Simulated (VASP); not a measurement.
# SrMg (R-3m) in VASP: a series of runs, part 2 of 2

VASP 6.6.1.

## (4) Single point, PBEsol

INCAR reads:

```
PREC = Accurate
ENCUT = 520
EDIFF = 1E-6
ISMEAR = 0
SIGMA = 0.15
LREAL = F
LASPH = T
NELM = 60
ALGO = Fast
ISIF = 2
LWAVE = F
LCHARG = T
GGA = PS
LELF = T
LVHAR = T
NBANDS = 13
```

KPOINTS reads:

```
Automatic mesh
0
Gamma
  14 14 14
```

POSCAR reads:

```
SrMg
1.0
    4.0302201426      0.7624740810      0.7624740810
    0.7624740810      4.0302201426      0.7624740810
    0.7624740810      0.7624740810      4.0302201426
Sr Mg
1 1
Direct
    0.5000000000      0.5000000000      0.5000000000
    0.0000000000      0.0000000000      0.0000000000
```

Potentials or basis: VASP PAW PBE potentials, release 64 (Sr_sv, Mg).

Started as:

```bash
$ cat potpaw_PBE.64/Sr_sv/POTCAR potpaw_PBE.64/Mg/POTCAR > POTCAR
$ mpirun -np 1 vasp_std > vasp.out
```

OUTCAR:

```text
PREC = Accurate
   ENCUT = 520
   EDIFF = 1E-6
   ISMEAR = 0
   LREAL = F
   LASPH = T
   NELM = 60
   ISIF = 2
   GGA = PS

 ion  position               nearest neighbor table
   1  0.500  0.500  0.500-   2 3.11   2 3.11   2 3.11   2 3.11   2 3.11   2 3.11
   2  0.000  0.000  0.000-   1 3.11   1 3.11   1 3.11   1 3.11   1 3.11   1 3.11

  LATTYP: Found a trigonal (rhomboedric) cell.
 ALAT       =     4.1719788885
 COS(alpha) =     0.3865030675

  Lattice vectors:
[... 570 lines left out ...]

 [... further k-points ...]

------------------------ aborting loop because EDIFF is reached ----------------------------------------

  FORCE on cell =-STRESS in cart. coord.  units (eV):
  Direction    XX          YY          ZZ          XY          YZ          ZX
  --------------------------------------------------------------------------------------
  -------------------------------------------------------------------------------------
  Total        3.5421379      3.5421379      3.5421379     -0.4897079     -0.4897079     -0.4897079
  in kB       95.6714202     95.6714202     95.6714202    -13.2267734    -13.2267734    -13.2267734
  external PRESSURE =      95.6714202 kB  Pullay stress =       0.0000000 kB

 VOLUME and BASIS-vectors are now :
 -----------------------------------------------------------------------------
  energy-cutoff  :      520.00
  volume of cell :       59.32
      direct lattice vectors                 reciprocal lattice vectors
     4.030220143  0.762474081  0.762474081     0.264018403 -0.042002928 -0.042002928
     0.762474081  4.030220143  0.762474081    -0.042002928  0.264018403 -0.042002928
     0.762474081  0.762474081  4.030220143    -0.042002928 -0.042002928  0.264018403

 POSITION                                       TOTAL-FORCE (eV/Angst)
 -----------------------------------------------------------------------------------
      2.77758      2.77758      2.77758         0.000000     -0.000000     -0.000000
      0.00000      0.00000      0.00000        -0.000000      0.000000      0.000000
 -----------------------------------------------------------------------------------
    total drift:                               -0.000000      0.000000     -0.000000

  FREE ENERGIE OF THE ION-ELECTRON SYSTEM (eV)
  ---------------------------------------------------
  free  energy   TOTEN  =        -2.5982932240 eV

  energy  without entropy=       -2.5705458626  energy(sigma->0) =       -2.58441954
```

OSZICAR:

```text
N       E                     dE             d eps       ncg     rms          rms(c)
DAV:   1     0.460222928348E+02    0.46022E+02   -0.56196E+03  7600   0.771E+02
DAV:   2     0.220314582670E+00   -0.45802E+02   -0.44515E+02  9824   0.164E+02
DAV:   3    -0.252868830317E+01   -0.27490E+01   -0.27237E+01 12133   0.305E+01
DAV:   4    -0.264227870343E+01   -0.11359E+00   -0.11354E+00  9458   0.422E+00
DAV:   5    -0.264416257762E+01   -0.18839E-02   -0.18838E-02 10365   0.501E-01    0.235E+01
RMM:   6    -0.261393714566E+01    0.30225E-01   -0.14960E-02  7610   0.105E+00    0.135E+01
RMM:   7    -0.259825023956E+01    0.15687E-01   -0.31887E-02 10190   0.153E+00    0.338E-01
RMM:   8    -0.259816729190E+01    0.82948E-04   -0.39618E-03 11010   0.340E-01    0.726E-02
RMM:   9    -0.259826134657E+01   -0.94055E-04   -0.72478E-04 11991   0.117E-01    0.524E-02
RMM:  10    -0.259828991362E+01   -0.28567E-04   -0.12963E-04 11739   0.544E-02    0.395E-02
RMM:  11    -0.259829216110E+01   -0.22475E-05   -0.44726E-05 11777   0.302E-02    0.173E-02
RMM:  12    -0.259829302767E+01   -0.86657E-06   -0.10936E-05 10369   0.127E-02    0.877E-03
RMM:  13    -0.259829322396E+01   -0.19629E-06   -0.23650E-06  7895   0.623E-03
   1 F= -.25982932E+01 E0= -.25844195E+01  d E =-.277474E-01
```

stdout:

```text
POSCAR found type information on POSCAR SrMg
 POSCAR found :  2 types and       2 ions
 scaLAPACK will be used
 -----------------------------------------------------------------------------
|                                                                             |
|                                                                             |
|     You enforced a specific xc type in the INCAR file but a different       |
|     I HOPE YOU KNOW WHAT YOU ARE DOING!                                     |
|                                                                             |
 -----------------------------------------------------------------------------

 LDA part: xc-table for (Slater+PW92), standard interpolation
 POSCAR, INCAR and KPOINTS ok, starting setup
 FFT: planning ... GRIDC
 FFT: planning ... GRID_SOFT
 FFT: planning ... GRID
 WAVECAR not read
 entering main loop
WARNING in EDDRMM: call to ZHEGV failed, returncode =   6  3      7
WARNING in EDDRMM: call to ZHEGV failed, returncode =   6  3     10
WARNING in EDDRMM: call to ZHEGV failed, returncode =   8  4     13
WARNING in EDDRMM: call to ZHEGV failed, returncode =   6  3      6
WARNING in EDDRMM: call to ZHEGV failed, returncode =   6  3      5
WARNING in EDDRMM: call to ZHEGV failed, returncode =   6  3      5
```

Run time: 70 s. Hardware: 1 thread of Intel Xeon 6975P-C (Granite Rapids), shared host; peak memory 0.38 GiB.

What came out:

```
Free energy            : -2.5983 eV
Pressure               : 9.6 GPa
Band gap on the k mesh : zero (bands 6 and 7 overlap by 1.97 eV)
```

Caveat: the cell stands under pressure; the PAW data sets were made with another functional, which shifts forces and pressure a little.

## (5) Single point, PBEsol

INCAR reads:

```
ALGO = Fast
EDIFF = 1E-6
ENCUT = 520
GGA = PS
ISIF = 2
ISMEAR = 0
LASPH = True
LCHARG = False
LREAL = False
LWAVE = False
NBANDS = 13
NELM = 100
PREC = Accurate
SIGMA = 0.15
```

KPOINTS reads:

```
k-points
0
Gamma
  14 14 14
```

POSCAR reads:

```
SrMg
1.0
    3.9022640816     -0.0932281521     -0.0932281521
   -0.0932281521      3.9022640816     -0.0932281521
   -0.0932281521     -0.0932281521      3.9022640816
Sr Mg
1 1
Direct
    0.5000000000      0.5000000000      0.5000000000
    0.0000000000      0.0000000000      0.0000000000
```

Potentials or basis: VASP PAW PBE potentials, release 64 (Sr_sv, Mg).

Started as:

```bash
$ cat potpaw_PBE.64/Sr_sv/POTCAR potpaw_PBE.64/Mg/POTCAR > POTCAR
$ mpirun -np 1 vasp_std > vasp.out
```

OUTCAR:

```text
EDIFF = 1E-6
   ENCUT = 520
   GGA = PS
   ISIF = 2
   ISMEAR = 0
   LASPH = True
   LREAL = False
   NELM = 100
   PREC = Accurate

 ion  position               nearest neighbor table
   1  0.500  0.500  0.500-   2 3.22   2 3.22   2 3.43   2 3.43   2 3.43   2 3.43   2 3.43   2 3.43

   2  0.000  0.000  0.000-   1 3.22   1 3.22   1 3.43   1 3.43   1 3.43   1 3.43   1 3.43   1 3.43

  LATTYP: Found a trigonal (rhomboedric) cell.
 ALAT       =     3.9044907401
 COS(alpha) =    -0.0471569688
[... 575 lines left out ...]

------------------------ aborting loop because EDIFF is reached ----------------------------------------

  FORCE on cell =-STRESS in cart. coord.  units (eV):
  Direction    XX          YY          ZZ          XY          YZ          ZX
  --------------------------------------------------------------------------------------
  -------------------------------------------------------------------------------------
  Total        1.9080752      1.9080752      1.9080752      0.6203228      0.6203228      0.6203228
  in kB       51.5361825     51.5361825     51.5361825     16.7546182     16.7546182     16.7546182
  external PRESSURE =      51.5361825 kB  Pullay stress =       0.0000000 kB

 VOLUME and BASIS-vectors are now :
 -----------------------------------------------------------------------------
  energy-cutoff  :      520.00
  volume of cell :       59.32
      direct lattice vectors                 reciprocal lattice vectors
     3.902264082 -0.093228152 -0.093228152     0.256561531  0.006279478  0.006279478
    -0.093228152  3.902264082 -0.093228152     0.006279478  0.256561531  0.006279478
    -0.093228152 -0.093228152  3.902264082     0.006279478  0.006279478  0.256561531

 POSITION                                       TOTAL-FORCE (eV/Angst)
 -----------------------------------------------------------------------------------
      1.85790      1.85790      1.85790         0.000000     -0.000000     -0.000000
      0.00000      0.00000      0.00000        -0.000000      0.000000      0.000000
 -----------------------------------------------------------------------------------
    total drift:                                0.000000      0.000000      0.000000

  FREE ENERGIE OF THE ION-ELECTRON SYSTEM (eV)
  ---------------------------------------------------
  free  energy   TOTEN  =        -3.4995458402 eV

  energy  without entropy=       -3.4843963587  energy(sigma->0) =       -3.49197110
```

OSZICAR:

```text
N       E                     dE             d eps       ncg     rms          rms(c)
DAV:   1     0.454824072590E+02    0.45482E+02   -0.56270E+03  7560   0.773E+02
DAV:   2    -0.648090619589E+00   -0.46130E+02   -0.44768E+02  9551   0.163E+02
DAV:   3    -0.342736901965E+01   -0.27793E+01   -0.27591E+01 12460   0.307E+01
DAV:   4    -0.353259018149E+01   -0.10522E+00   -0.10515E+00  9466   0.431E+00
DAV:   5    -0.353495901708E+01   -0.23688E-02   -0.23687E-02 11031   0.546E-01    0.189E+01
RMM:   6    -0.351179386399E+01    0.23165E-01   -0.13013E-02  7595   0.976E-01    0.108E+01
RMM:   7    -0.349950268211E+01    0.12291E-01   -0.28165E-02  9693   0.143E+00    0.321E-01
RMM:   8    -0.349942558561E+01    0.77096E-04   -0.39804E-03 10813   0.328E-01    0.691E-02
RMM:   9    -0.349951578948E+01   -0.90204E-04   -0.68830E-04 11955   0.115E-01    0.538E-02
RMM:  10    -0.349954023445E+01   -0.24445E-04   -0.14777E-04 11666   0.642E-02    0.333E-02
RMM:  11    -0.349954397251E+01   -0.37381E-05   -0.64938E-05 11756   0.354E-02    0.946E-03
RMM:  12    -0.349954528804E+01   -0.13155E-05   -0.13014E-05 10450   0.135E-02    0.901E-03
RMM:  13    -0.349954584021E+01   -0.55217E-06   -0.49678E-06  8657   0.779E-03
   1 F= -.34995458E+01 E0= -.34919711E+01  d E =-.151495E-01
```

stdout:

```text
POSCAR found type information on POSCAR SrMg
 POSCAR found :  2 types and       2 ions
 scaLAPACK will be used
 -----------------------------------------------------------------------------
|                                                                             |
|                                                                             |
|     You enforced a specific xc type in the INCAR file but a different       |
|     I HOPE YOU KNOW WHAT YOU ARE DOING!                                     |
|                                                                             |
 -----------------------------------------------------------------------------

 LDA part: xc-table for (Slater+PW92), standard interpolation
 POSCAR, INCAR and KPOINTS ok, starting setup
 FFT: planning ... GRIDC
 FFT: planning ... GRID_SOFT
 FFT: planning ... GRID
 WAVECAR not read
 entering main loop
WARNING in EDDRMM: call to ZHEGV failed, returncode =   8  4      8
WARNING in EDDRMM: call to ZHEGV failed, returncode =   8  4      5
WARNING in EDDRMM: call to ZHEGV failed, returncode =   8  4      6
WARNING in EDDRMM: call to ZHEGV failed, returncode =   6  3      5
WARNING in EDDRMM: call to ZHEGV failed, returncode =   8  4      5
WARNING in EDDRMM: call to ZHEGV failed, returncode =   6  3      7
WARNING in EDDRMM: call to ZHEGV failed, returncode =   8  4     12
```

Run time: 84 s. Hardware: 1 thread of Intel Xeon 6975P-C (Granite Rapids), shared host; peak memory 0.37 GiB.

What came out:

* Free energy: -3.4995 eV
* Pressure: 5.2 GPa
* Band gap on the k mesh: zero (bands 6 and 7 overlap by 1.42 eV)

Levels at points of the mesh, in eV from the Fermi level:
| k point | band 3 | band 4 | band 5 | band 6 | band 7 | band 8 | band 9 | band 10 |
| --- | --- | --- | --- | --- | --- | --- | --- | --- |
| (0.00, 0.00, 0.00) | -17.40 | -17.40 | -5.24 | 0.66 | 0.66 | 4.49 | 4.49 | 4.54 |
| (0.50, 0.00, 0.00) | -17.41 | -17.38 | -2.59 | -2.45 | 1.61 | 2.24 | 2.69 | 5.32 |
| (0.50, 0.50, 0.00) | -17.67 | -17.37 | -2.38 | 0.02 | 0.40 | 0.44 | 3.30 | 3.30 |
| (0.50, 0.50, 0.50) | -17.63 | -17.63 | -0.90 | -0.90 | -0.62 | 1.22 | 3.63 | 3.63 |

Caveat: the cell stands under pressure; the PAW data sets were made with another functional, which shifts forces and pressure a little.

## (6) Summary

| cell | further INCAR settings | gap on the mesh (eV) | pressure (GPa) |
| --- | --- | --- | --- |
| a = 3.922 Å, angles 95.9°, 2 atoms | ALGO = Fast; EDIFF = 1e-06; NBANDS = 13 | none | 5.7 |
| a = 3.930 Å, angles 82.7°, 2 atoms | ALGO = Fast; EDIFF = 1e-07; NBANDS = 13 | none | 5.8 |
| a = 4.172 Å, angles 67.3°, 2 atoms | ALGO = Fast; EDIFF = 1e-06; NBANDS = 13 | none | 9.6 |
| a = 3.904 Å, angles 92.7°, 2 atoms | ALGO = Fast; EDIFF = 1e-06; NBANDS = 13 | none | 5.2 |

Alike in all rows: task single point; level PBEsol; potentials or basis VASP PAW PBE potentials, release 64 (Sr_sv, Mg); no spin polarisation; k mesh 14 × 14 × 14; cutoff (eV) 520; smearing gaussian 0.15 eV.

Caveats: the cell stands under pressure; the PAW data sets were made with another functional, which shifts forces and pressure a little.

Total energies depend on the potentials used, so only differences within one code and one set of settings carry meaning.
